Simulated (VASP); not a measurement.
# Rb4Te2O5 (a cell with a defect) in VASP: a series of runs, part 2 of 3

VASP 6.6.1. The steps go on from the part before.

## 3. Single point, PBE

The input, INCAR:

```
  PREC = Accurate
  ENCUT = 520
  EDIFF = 1E-6
  ISMEAR = -1
  SIGMA = 0.05
  LREAL = False
  LASPH = True
  NELM = 100
  ALGO = Fast
  ISIF = 2
  LWAVE = False
  LCHARG = False
  GGA = PE
  NBANDS = 50
```

The input, KPOINTS:

```
Automatic mesh
0
Gamma
  3 3 2
```

The input, POSCAR:

```
Rb4Te2O5
1.0
    0.0000002900      6.4748610000      0.0000000000
    5.6155428600     -3.2374307500      0.0000000000
    0.0000000000      0.0000000000     -7.4840600000
Te Rb O
2 4 5
Direct
    0.3014050599      0.6456112976      0.7918542876
    0.6610423906      0.3491072648      0.2873070232
    0.6540057484      0.3172825593      0.7849466733
    0.3199593153      0.6765584382      0.2926076221
   -0.0106319268     -0.0022605111      0.4710149304
   -0.0278363074     -0.0151997757     -0.0214955519
    0.1119599969      0.4156698695      0.6220574127
    0.2341142574      0.8855325400      0.7277396226
    0.3510367474      0.1267811351      0.1908089994
    0.8765635424      0.3157599879      0.1255938622
    0.6111541666      0.7579501980      0.7028860004
```

Potentials or basis: VASP PAW PBE potentials, release 64 (Te, Rb_sv, O).

Run with:

```bash
> cat potpaw_PBE.64/Te/POTCAR potpaw_PBE.64/Rb_sv/POTCAR potpaw_PBE.64/O/POTCAR > POTCAR
> mpirun -np 1 vasp_std > vasp.out
```

OUTCAR:

```text
PREC = Accurate
   ENCUT = 520
   EDIFF = 1E-6
   ISMEAR = -1
   LREAL = False
   LASPH = True
   NELM = 100
   ISIF = 2
   GGA = PE

 ion  position               nearest neighbor table
   1  0.301  0.646  0.792-   7 1.87   8 1.87  11 1.88   3 3.63   4 3.74   4 3.75   3 3.77   3 3.82
                             6 3.97   6 4.00   6 4.01   5 4.36   5 4.43   5 4.55
   2  0.661  0.349  0.287-   9 1.93  10 1.94   4 3.70   3 3.73   4 3.75   3 3.76   4 3.78   5 3.89
                             5 4.01   5 4.05   6 4.25   6 4.44   6 4.50
   3  0.654  0.317  0.785-   8 2.79  10 2.93   7 2.97  11 3.07   9 3.49  11 3.55   1 3.63   2 3.73
                             8 3.75   2 3.76   1 3.77   1 3.82   6 3.93   6 4.02   6 4.09   5 4.36
   4  0.320  0.677  0.293-   7 2.91   9 2.92  10 2.93  11 3.50   8 3.67   2 3.70   1 3.74   9 3.75
                             2 3.75   1 3.75   2 3.78   5 3.89   5 3.99   5 4.04   6 4.35   6 4.37
   5  0.989  0.998  0.471-   7 2.66  11 2.76   8 2.81   9 2.94  10 3.60   6 3.69   6 3.80   4 3.89
                             2 3.89   4 3.99   2 4.01   4 4.04   2 4.05   1 4.36   3 4.36   3 4.41
   6  0.972  0.985  0.979-   9 2.67  10 2.74   8 2.81  11 2.91   7 3.63   5 3.69   5 3.80   3 3.93
                             1 3.97   1 4.00   1 4.01   3 4.02   3 4.09   2 4.25   4 4.35   4 4.37
   7  0.112  0.416  0.622-   1 1.87   5 2.66   4 2.91   3 2.97   6 3.63
   8  0.234  0.886  0.728-   1 1.87   3 2.79   5 2.81   6 2.81   4 3.67   3 3.75
   9  0.351  0.127  0.191-   2 1.93   6 2.67   4 2.92   5 2.94   3 3.49   4 3.75
  10  0.877  0.316  0.126-   2 1.94   6 2.74   4 2.93   3 2.93   5 3.60
  11  0.611  0.758  0.703-   1 1.88   5 2.76   6 2.91   3 3.07   4 3.50   3 3.55

  LATTYP: Found a base centered orthorhombic cell.
 ALAT       =     6.4748610000
 B/A-ratio  =     1.7345678942
 C/A-ratio  =     1.1558641954

  Lattice vectors:

 A1 = (  -5.6155428600,   3.2374307500,   0.0000000000)
 A2 = (   5.6155431500,   3.2374302500,   0.0000000000)
 A3 = (   0.0000000000,   0.0000000000,  -7.4840600000)

Analysis of symmetry for initial positions (statically):
=====================================================================
 Subroutine PRICEL returns:
 Original cell was already a primitive cell.

 Routine SETGRP: Setting up the symmetry group for a
 base centered orthorhombic supercell.

 Subroutine GETGRP returns: Found  1 space group operations
 (whereof  1 operations were pure point group operations)
 out of a pool of  8 trial point group operations.

The static configuration has the point symmetry C_1 .

Analysis of symmetry for dynamics (positions and initial velocities):
=====================================================================
 Subroutine PRICEL returns:
 Original cell was already a primitive cell.

 Routine SETGRP: Setting up the symmetry group for a
 base centered orthorhombic supercell.

 Subroutine GETGRP returns: Found  1 space group operations
 (whereof  1 operations were pure point group operations)
 out of a pool of  8 trial point group operations.

The dynamic configuration has the point symmetry C_1 .

 Subroutine INISYM returns: Found  1 space group operations
 (whereof  1 operations are pure point group operations),
 and found     1 'primitive' translations

----------------------------------------------------------------------------------------

                                     Primitive cell

  volume of cell :     272.1194

  direct lattice vectors                    reciprocal lattice vectors
     0.000000290  6.474861000  0.000000000     0.089038591  0.154443466  0.000000000
[... 78 lines left out ...]
   NGXF,Y,Z  is equivalent  to a cutoff of  24.65, 24.62, 24.88 a.u.
 SYSTEM =  unknown system
   PREC   = accura    normal or accurate (medium, high low for compatibility)
   ISTART =      0    job   : 0-new  1-cont  2-samecut
   ICHARG =      2    charge: 1-file 2-atom 10-const
   ISPIN  =      1    spin polarized calculation?
   LNONCOLLINEAR =      F non collinear calculations
   LSORBIT =      F    spin-orbit coupling
   LASPH  =      T    aspherical Exc in radial PAW
   ENCUT  =  520.0 eV  38.22 Ry    6.18 a.u.  12.04 12.05 13.92*2*pi/ulx,y,z
   NELM   =    100;   NELMIN=  2; NELMDL= -5     # of ELM steps
   EDIFF  = 0.1E-05   stopping-criterion for ELM
   LREAL  =      F    real-space projection
   EDIFFG = 0.1E-04   stopping-criterion for IOM
   NSW    =      0    number of steps for IOM
   IBRION =     -1    ionic relax: 0-MD 1-quasi-New 2-CG
   NFREE  =      0    steps in history (QN), initial steepest desc. (CG)
   ISIF   =      2    stress and relaxation
   ISYM   =      2    0-nonsym 1-usesym 2-fastsym
   POTIM  = 0.5000    time-step for ionic-motion
   TEBEG  =    0.0;   TEEND  =   0.0 temperature during run
   PSTRESS=    0.0 pullay stress
   NELECT =      78.0000    total number of electrons
   NUPDOWN=      -1.0000    fix difference up-down
   EMIN   =  10.00;   EMAX   =-10.00  energy-range for DOS
   EFERMI =   0.00;   METHOD = LEGACY
   ISMEAR =    -1;   SIGMA  =   0.05  broadening in eV -4-tet -1-fermi 0-gaus
   EFERMI_NEDOS =   21; number of points for ismear=-14 and -15
   IALGO  =     68    algorithm
   IMIX   =      4    mixing-type and parameters
     AMIX     =   0.40;   BMIX     =  1.00
     AMIX_MAG =   1.60;   BMIX_MAG =  1.00
  volume/ion in A,a.u.               =      24.74       166.94
  Fermi-wavevector in a.u.,A,eV,Ry     =   1.079410  2.039790 15.852509  1.165127
  Thomas-Fermi vector in A             =   2.215375
   LORBIT       =      0    0 simple, 1 ext, 2 COOP (PROOUT), +10 PAW based schemes
   GGA     = PE    functional components
   LHFCALC =     F    Hartree Fock is set to
   AEXX    =    0.0000 exact exchange contribution
   IVDW    =     0    specifies the selected vdW correction
   LEPSILON=     F    determine dielectric tensor
   LRPA    =     F    only Hartree local field effects (RPA)
 non-spin polarized calculation
 RMM-DIIS sequential band-by-band and
  energy-cutoff  :      520.00
  volume of cell :      272.12
 maximum number of plane-waves:      7370
   NGX = 25   NGY = 25   NGZ = 27

 number of electron      78.0000006 magnetization

 Free energy of the ion-electron system (eV)
  ---------------------------------------------------
  ext. energy  EPLUGINS =         0.00000000
  ---------------------------------------------------
  free energy    TOTEN  =       -49.20518885 eV

  energy without entropy =      -49.20518883  energy(sigma->0) =      -49.20518884

 E-fermi :   3.2111     XC(G=0):  -8.2392

 val. band max:        2.2654736089   @ k =   0.3333   0.3333   0.5000
 cond. band min:       4.1108950936   @ k =   0.3333   0.0000   0.5000
 fundamental gap:      1.8454214848
 Fermi energy:         3.2111273370

 k-point     1 :       0.0000    0.0000    0.0000
  band No.  band energies     occupation
      1     -24.7407      2.00000
      2     -24.4034      2.00000
      3     -24.3386      2.00000
      4     -24.2705      2.00000
      5     -17.4207      2.00000
      6     -16.1262      2.00000
[... 519 lines left out ...]
     49       8.0713      0.00000
     50       8.3179      0.00000

------------------------ aborting loop because EDIFF is reached ----------------------------------------

  FORCE on cell =-STRESS in cart. coord.  units (eV):
  Direction    XX          YY          ZZ          XY          YZ          ZX
  --------------------------------------------------------------------------------------
  -------------------------------------------------------------------------------------
  Total        2.5017752      4.1997842      2.7390713      1.0995371      0.2354059     -1.0979238
  in kB       14.7298863     24.7273793     16.1270320      6.4738255      1.3860164     -6.4643268
  external PRESSURE =      18.5280992 kB  Pullay stress =       0.0000000 kB

 VOLUME and BASIS-vectors are now :
 -----------------------------------------------------------------------------
  energy-cutoff  :      520.00
  volume of cell :      272.12
      direct lattice vectors                 reciprocal lattice vectors
     0.000000290  6.474861000  0.000000000     0.089038591  0.154443466  0.000000000
     5.615542860 -3.237430750  0.000000000     0.178077169 -0.000000008  0.000000000
     0.000000000  0.000000000 -7.484060000     0.000000000  0.000000000 -0.133617315

 POSITION                                       TOTAL-FORCE (eV/Angst)
 -----------------------------------------------------------------------------------
      3.62546     -0.13857     -5.92628        -0.015522     -0.010878     -0.216059
      1.96043      3.14995     -2.15022         0.016486     -0.038198     -0.021687
      1.78171      3.20742     -5.87459         0.019562     -0.009722      0.027204
      3.79924     -0.11862     -2.18989         0.007359     -0.000982     -0.082619
      5.60285      3.17591     -3.52510         0.017855     -0.027482      0.038738
      5.53019      3.10640     -7.32319        -0.013770     -0.017345      0.053579
      2.33421     -0.62078     -4.65552        -0.109719      0.072637     -0.063629
      4.97275     -1.35099     -5.44645         0.110698     -0.044729      0.086453
      0.71194      1.86247     -1.42803        -0.055169     -0.013474      0.054419
      1.77316      4.65338     -0.93995         0.012337      0.038391      0.038780
      4.25630      1.50333     -5.26044         0.009884      0.051783      0.084821
 -----------------------------------------------------------------------------------
    total drift:                               -0.000189      0.001050     -0.000332

  FREE ENERGIE OF THE ION-ELECTRON SYSTEM (eV)
  ---------------------------------------------------
  free  energy   TOTEN  =       -49.2051888463 eV

  energy  without entropy=      -49.2051888338  energy(sigma->0) =      -49.20518884
```

Wall time 7.2 min (1 thread of Intel Xeon Platinum 8375C at 2.90GHz (Ice Lake), shared host); peak memory 0.38 GiB.

Results:

```yaml
Free_energy: -49.2052 eV
Pressure: 1.9 GPa
Largest_force: 0.217 eV/Å
Band_gap_on_the_k_mesh: 1.85 eV, indirect (least direct gap 1.90 eV)
```

Forces in eV/Å, atoms in the order of the input:
```
Te  -0.016 -0.011 -0.216
Te   0.016 -0.038 -0.022
Rb   0.020 -0.010  0.027
Rb   0.007 -0.001 -0.083
Rb   0.018 -0.027  0.039
Rb  -0.014 -0.017  0.054
O   -0.110  0.073 -0.064
O    0.111 -0.045  0.086
O   -0.055 -0.013  0.054
O    0.012  0.038  0.039
O    0.010  0.052  0.085
```

Stress tensor (GPa, compression positive):
```
 1.47  0.65 -0.65
 0.65  2.47  0.14
-0.65  0.14  1.61
```

Caveat: spin-orbit coupling is left out, which moves the levels of the heavy elements.

[end of part 2 of 3]
